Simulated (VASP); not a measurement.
# VPO5 (P4/n) in VASP: relaxation of the atoms with PBEsol

Aim: the relaxation of the atoms of VPO5 with PBEsol.

Program: VASP 6.6.1. These are calculated values, not measurements. Logs are shortened: lines on timing, memory, paths and dates and some standing lists are left out, and cuts for length are marked.

## Step 1: The cell of the first run

It takes space group P4/n (No. 85, tetragonal). The conventional cell has a = 6.025 Å, b = 6.025 Å, c = 4.311 Å, α = 90.00°, β = 90.00°, γ = 90.00°. Within 2.1 Å of V (site symmetry 4) lie 5 O at 1.60 to 1.87 Å. Within 2.0 Å of P (site symmetry -4) lie 4 O at 1.53 Å. O (site symmetry 1) has 1 P at 1.53 Å and 1 V at 1.87 Å within 2.0 Å. Within 2.1 Å of O (site symmetry 4) lie 1 V at 1.60 Å.

## Step 2: Relaxation of the atoms, PBEsol

INCAR reads:

```
SYSTEM = VPO5
PREC = Accurate
ENCUT = 520
EDIFF = 1E-6
ISMEAR = 0
SIGMA = 0.01
LREAL = .False.
LASPH = .True.
NELM = 80
ALGO = Normal
ISIF = 2
LWAVE = .False.
LCHARG = .False.
GGA = PS
IBRION = 2
NSW = 100
EDIFFG = -0.015
KPAR = 4
```

KPOINTS reads:

```
Automatic mesh
0
Gamma
  5 5 7
  0 0 0
```

POSCAR reads:

```
VPO5
1.0
    6.0249940705      0.0000000000      0.0000000000
    0.0000000000      6.0249940705      0.0000000000
    0.0000000000      0.0000000000      4.3108496000
V P O
2 2 10
Direct
    0.5000000000      0.0000000000      0.7922002600
    0.0000000000      0.5000000000      0.2077997400
    0.0000000000      0.0000000000      0.5000000000
    0.5000000000      0.5000000000      0.5000000000
    0.0496405400      0.1996545100      0.2937053200
    0.8003454900      0.0496405400      0.7062946800
    0.5000000000      0.0000000000      0.1626305500
    0.1996545100      0.9503594600      0.7062946800
    0.9503594600      0.8003454900      0.2937053200
    0.5496405400      0.6996545100      0.7062946800
    0.3003454900      0.5496405400      0.2937053200
    0.0000000000      0.5000000000      0.8373694500
    0.6996545100      0.4503594600      0.2937053200
    0.4503594600      0.3003454900      0.7062946800
```

Potentials or basis: VASP PAW PBE potentials, release 64 (V_sv, P, O).

The run is started by

```sh
> cat potpaw_PBE.64/V_sv/POTCAR potpaw_PBE.64/P/POTCAR potpaw_PBE.64/O/POTCAR > POTCAR
> mpirun -np 4 vasp_std > vasp.out
```

OUTCAR:

```text
SYSTEM = VPO5
   PREC = Accurate
   ENCUT = 520
   EDIFF = 1E-6
   ISMEAR = 0
   LREAL = .False.
   LASPH = .True.
   NELM = 80
   ISIF = 2
   GGA = PS
   IBRION = 2
   NSW = 100
   EDIFFG = -0.015

 ion  position               nearest neighbor table
   1  0.500  0.000  0.792-   7 1.60   6 1.87   8 1.87  10 1.87  14 1.87
   2  0.000  0.500  0.208-  12 1.60   9 1.87  11 1.87   5 1.87  13 1.87
   3  0.000  0.000  0.500-   5 1.53   6 1.53   8 1.53   9 1.53
   4  0.500  0.500  0.500-  10 1.53  11 1.53  13 1.53  14 1.53
   5  0.050  0.200  0.294-   3 1.53   2 1.87
   6  0.800  0.050  0.706-   3 1.53   1 1.87
   7  0.500  0.000  0.163-   1 1.60
   8  0.200  0.950  0.706-   3 1.53   1 1.87
   9  0.950  0.800  0.294-   3 1.53   2 1.87
  10  0.550  0.700  0.706-   4 1.53   1 1.87
  11  0.300  0.550  0.294-   4 1.53   2 1.87
  12  0.000  0.500  0.837-   2 1.60
  13  0.700  0.450  0.294-   4 1.53   2 1.87
  14  0.450  0.300  0.706-   4 1.53   1 1.87

  LATTYP: Found a simple tetragonal cell.
 ALAT       =     6.0249940705
 C/A-ratio  =     0.7154944137

  Lattice vectors:

 A1 = (   6.0249940705,   0.0000000000,   0.0000000000)
 A2 = (   0.0000000000,   6.0249940705,   0.0000000000)
 A3 = (   0.0000000000,   0.0000000000,   4.3108496000)

Analysis of symmetry for initial positions (statically):
=====================================================================
 Subroutine PRICEL returns:
 Original cell was already a primitive cell.

 Routine SETGRP: Setting up the symmetry group for a
 simple tetragonal supercell.

 Subroutine GETGRP returns: Found  8 space group operations
 (whereof  4 operations were pure point group operations)
 out of a pool of 16 trial point group operations.

The static configuration has the point symmetry S_4 .
 The point group associated with its full space group is C_4h.

Analysis of symmetry for dynamics (positions and initial velocities):
=====================================================================
 Subroutine PRICEL returns:
 Original cell was already a primitive cell.

 Routine SETGRP: Setting up the symmetry group for a
 simple tetragonal supercell.

 Subroutine GETGRP returns: Found  8 space group operations
 (whereof  4 operations were pure point group operations)
 out of a pool of 16 trial point group operations.

The dynamic configuration has the point symmetry S_4 .
 The point group associated with its full space group is C_4h.

 Subroutine INISYM returns: Found  8 space group operations
 (whereof  4 operations are pure point group operations),
 and found     1 'primitive' translations

----------------------------------------------------------------------------------------

                                     Primitive cell

  volume of cell :     156.4862

  direct lattice vectors                    reciprocal lattice vectors
     6.024994071  0.000000000  0.000000000     0.165975267  0.000000000  0.000000000
     0.000000000  6.024994071  0.000000000     0.000000000  0.165975267  0.000000000
     0.000000000  0.000000000  4.310849600     0.000000000  0.000000000  0.231972834

  length of vectors
     6.024994071  6.024994071  4.310849600     0.165975267  0.165975267  0.231972834

  position of ions in fractional coordinates (direct lattice)
     0.500000000  0.000000000  0.792200260
     0.000000000  0.500000000  0.207799740
     0.000000000  0.000000000  0.500000000
     0.500000000  0.500000000  0.500000000
     0.049640540  0.199654510  0.293705320
     0.800345490  0.049640540  0.706294680
     0.500000000  0.000000000  0.162630550
     0.199654510  0.950359460  0.706294680
     0.950359460  0.800345490  0.293705320
     0.549640540  0.699654510  0.706294680
     0.300345490  0.549640540  0.293705320
     0.000000000  0.500000000  0.837369450
     0.699654510  0.450359460  0.293705320
     0.450359460  0.300345490  0.706294680

  ion indices of the primitive-cell ions
   primitive index   ion index
                 1           1
                 2           2
                 3           3
                 4           4
                 5           5
                 6           6
                 7           7
                 8           8
                 9           9
                10          10
                11          11
                12          12
                13          13
                14          14

----------------------------------------------------------------------------------------

 KPOINTS: Automatic mesh

Automatic generation of k-mesh.
 Grid dimensions read from file:
 generate k-points for:    5    5    7

 Generating k-lattice:

  Cartesian coordinates                     Fractional coordinates (reciprocal lattice)
     0.033195053  0.000000000  0.000000000     0.200000000  0.000000000  0.000000000
     0.000000000  0.033195053  0.000000000     0.000000000  0.200000000  0.000000000
     0.000000000  0.000000000  0.033138976     0.000000000  0.000000000  0.142857143

  Length of vectors
     0.033195053  0.033195053  0.033138976

  Shift w.r.t. Gamma in fractional coordinates (k-lattice)
     0.000000000  0.000000000  0.000000000

 Subroutine IBZKPT returns following result:
 ===========================================

 Found     28 irreducible k-points:

 Following reciprocal coordinates:
            Coordinates               Weight
  0.000000  0.000000  0.000000      1.000000
  0.200000  0.000000  0.000000      4.000000
  0.400000  0.000000  0.000000      4.000000
  0.200000  0.200000  0.000000      4.000000
  0.400000  0.200000  0.000000      4.000000
 -0.400000  0.200000  0.000000      4.000000
[... 16 lines left out ...]
  0.200000  0.000000  0.428571      8.000000
  0.400000  0.000000  0.428571      8.000000
 [... further k-points ...]
   k-points           NKPTS =     28   k-points in BZ     NKDIM =     28   number of bands    NBANDS=     57
   number of dos      NEDOS =    301   number of ions     NIONS =     14
   total plane-waves  NPLWV =  73728
   dimension x,y,z NGX =    48 NGY =   48 NGZ =   32
   dimension x,y,z NGXF=    96 NGYF=   96 NGZF=   64
   ions per type =               2   2  10
   NGX,Y,Z   is equivalent  to a cutoff of  13.24, 13.24, 12.34 a.u.
   NGXF,Y,Z  is equivalent  to a cutoff of  26.49, 26.49, 24.68 a.u.
 SYSTEM =  VPO5
   PREC   = accura    normal or accurate (medium, high low for compatibility)
   ISTART =      0    job   : 0-new  1-cont  2-samecut
   ICHARG =      2    charge: 1-file 2-atom 10-const
   ISPIN  =      1    spin polarized calculation?
   LNONCOLLINEAR =      F non collinear calculations
   LSORBIT =      F    spin-orbit coupling
   LASPH  =      T    aspherical Exc in radial PAW
   ENCUT  =  520.0 eV  38.22 Ry    6.18 a.u.  11.20 11.20  8.02*2*pi/ulx,y,z
   NELM   =     80;   NELMIN=  2; NELMDL= -5     # of ELM steps
   EDIFF  = 0.1E-05   stopping-criterion for ELM
   LREAL  =      F    real-space projection
   EDIFFG = -.1E-01   stopping-criterion for IOM
   NSW    =    100    number of steps for IOM
   IBRION =      2    ionic relax: 0-MD 1-quasi-New 2-CG
   NFREE  =      1    steps in history (QN), initial steepest desc. (CG)
   ISIF   =      2    stress and relaxation
   ISYM   =      2    0-nonsym 1-usesym 2-fastsym
   POTIM  = 0.5000    time-step for ionic-motion
   TEBEG  =    0.0;   TEEND  =   0.0 temperature during run
   PSTRESS=    0.0 pullay stress
   NELECT =      96.0000    total number of electrons
   NUPDOWN=      -1.0000    fix difference up-down
   EMIN   =  10.00;   EMAX   =-10.00  energy-range for DOS
   EFERMI =   0.00;   METHOD = LEGACY
   ISMEAR =     0;   SIGMA  =   0.01  broadening in eV -4-tet -1-fermi 0-gaus
   EFERMI_NEDOS =   21; number of points for ismear=-14 and -15
   IALGO  =     38    algorithm
   IMIX   =      4    mixing-type and parameters
     AMIX     =   0.40;   BMIX     =  1.00
     AMIX_MAG =   1.60;   BMIX_MAG =  1.00
  volume/ion in A,a.u.               =      11.18        75.43
  Fermi-wavevector in a.u.,A,eV,Ry     =   1.391041  2.628686 26.327199  1.934995
  Thomas-Fermi vector in A             =   2.514918
   LORBIT       =      0    0 simple, 1 ext, 2 COOP (PROOUT), +10 PAW based schemes
   GGA     = PS    functional components
   LHFCALC =     F    Hartree Fock is set to
   AEXX    =    0.0000 exact exchange contribution
   IVDW    =     0    specifies the selected vdW correction
   LEPSILON=     F    determine dielectric tensor
   LRPA    =     F    only Hartree local field effects (RPA)
 conjugate gradient relaxation of ions
 non-spin polarized calculation
 Gauss-broadening in eV      SIGMA  =   0.01
  energy-cutoff  :      520.00
  volume of cell :      156.49
 maximum number of plane-waves:      4233
 NGX is ok and might be reduce to    48
   NGX = 23   NGY = 23   NGZ = 17

--------------------------------------- Ionic step        1  -------------------------------------------

 number of electron      95.9999993 magnetization

 Free energy of the ion-electron system (eV)
  ---------------------------------------------------
  ext. energy  EPLUGINS =         0.00000000
  ---------------------------------------------------
  free energy    TOTEN  =      -114.77344844 eV

  energy without entropy =     -114.77344844  energy(sigma->0) =     -114.77344844

------------------------ aborting loop because EDIFF is reached ----------------------------------------

  FORCE on cell =-STRESS in cart. coord.  units (eV):
  Direction    XX          YY          ZZ          XY          YZ          ZX
  --------------------------------------------------------------------------------------
  -------------------------------------------------------------------------------------
  Total        1.4705020      1.4705020      1.1725927      0.0000022     -0.0000000      0.0000000
  in kB       15.0556700     15.0556700     12.0055387      0.0000223     -0.0000000      0.0000000
  external PRESSURE =      14.0389596 kB  Pullay stress =       0.0000000 kB
[... 273 lines left out ...]
  energy  without entropy=     -114.8002948621  energy(sigma->0) =     -114.80029486

--------------------------------------- Ionic step        7  -------------------------------------------

 number of electron      96.0000005 magnetization

 Free energy of the ion-electron system (eV)
  ---------------------------------------------------
  ext. energy  EPLUGINS =         0.00000000
  ---------------------------------------------------
  free energy    TOTEN  =      -114.80033765 eV

  energy without entropy =     -114.80033765  energy(sigma->0) =     -114.80033765

 E-fermi :   1.9981     XC(G=0): -10.5639

 val. band max:        1.9279624913   @ k =   0.0000   0.0000   0.0000
 cond. band min:       3.9564704520   @ k =   0.0000   0.0000   0.4286
 fundamental gap:      2.0285079607
 Fermi energy:         1.9981075685

 k-point     1 :       0.0000    0.0000    0.0000
  band No.  band energies     occupation
      1     -62.2643      2.00000
      2     -62.2642      2.00000
      3     -36.3517      2.00000
      4     -36.3514      2.00000
      5     -36.2365      2.00000
      6     -36.2365      2.00000
[... 1429 lines left out ...]
     56       6.6402      0.00000
     57       7.7579      0.00000

 [... further k-points ...]

------------------------ aborting loop because EDIFF is reached ----------------------------------------

  FORCE on cell =-STRESS in cart. coord.  units (eV):
  Direction    XX          YY          ZZ          XY          YZ          ZX
  --------------------------------------------------------------------------------------
  -------------------------------------------------------------------------------------
  Total        0.8736492      0.8736492      0.5928969      0.0000022      0.0000000      0.0000000
  in kB        8.9448187      8.9448187      6.0703483      0.0000229      0.0000000      0.0000000
  external PRESSURE =       7.9866619 kB  Pullay stress =       0.0000000 kB
[... 29 lines left out ...]
  FREE ENERGIE OF THE ION-ELECTRON SYSTEM (eV)
  ---------------------------------------------------
  free  energy   TOTEN  =      -114.8003376517 eV

  energy  without entropy=     -114.8003376517  energy(sigma->0) =     -114.80033765

 reached required accuracy - stopping structural energy minimisation
```

Run time: 7.7 min. Hardware: 4 MPI ranks of Intel Xeon Platinum 8375C at 2.90GHz (Ice Lake), shared host; peak memory 0.39 GiB.

Results:

* Free energy: -114.8003 eV
* Energy gained by relaxing: 1.9 meV/atom
* Ionic steps: 7
* Pressure after relaxing: 0.8 GPa
* Largest force after relaxing: 0.004 eV/Å
* Band gap on the k mesh: 2.03 eV (least direct gap 2.10 eV)

Forces in eV/Å, atoms in the order of the input:
```
V    0.000  0.000 -0.002
V    0.000  0.000  0.002
P    0.000  0.000  0.000
P    0.000  0.000  0.000
O   -0.001  0.001 -0.001
O   -0.001 -0.001  0.001
O    0.000  0.000 -0.004
O    0.001  0.001  0.001
O    0.001 -0.001 -0.001
O   -0.001  0.001  0.001
O   -0.001 -0.001 -0.001
O    0.000  0.000  0.004
O    0.001  0.001 -0.001
O    0.001 -0.001  0.001
```

The path:
| step | energy change (eV) | largest force (eV/Å) | pressure (GPa) |
| --- | --- | --- | --- |
| 1 | 0.0000 | 0.6425 | 1.40 |
| 2 | 0.1139 | 1.3834 | 0.23 |
| 3 | -0.0266 | 0.0938 | 0.90 |
| 4 | -0.0258 | 0.2135 | 0.56 |
| 5 | -0.0267 | 0.0266 | 0.80 |
| 6 | -0.0268 | 0.0155 | 0.80 |
| 7 | -0.0269 | 0.0037 | 0.80 |

Final structure:
```
CELL_PARAMETERS angstrom
6.02499 0.00000 0.00000
0.00000 6.02499 0.00000
0.00000 0.00000 4.31085
ATOMIC_POSITIONS crystal
V 0.50000 0.00000 0.79231
V 0.00000 0.50000 0.20769
P 0.00000 0.00000 0.50000
P 0.50000 0.50000 0.50000
O 0.04979 0.20085 0.29225
O 0.79915 0.04979 0.70775
O 0.50000 0.00000 0.16110
O 0.20085 0.95021 0.70775
O 0.95021 0.79915 0.29225
O 0.54979 0.70085 0.70775
O 0.29915 0.54979 0.29225
O 0.00000 0.50000 0.83890
O 0.70085 0.45021 0.29225
O 0.45021 0.29915 0.70775
```

Levels at points of the mesh, in eV from the valence-band top:
| k point | band 45 | band 46 | band 47 | band 48 | band 49 | band 50 | band 51 | band 52 |
| --- | --- | --- | --- | --- | --- | --- | --- | --- |
| (0.00, 0.00, 0.00) | -0.64 | -0.34 | -0.34 | 0.00 | 2.11 | 2.38 | 3.59 | 3.59 |

Caveat: the PAW data sets were made with another functional, which shifts forces and pressure a little.
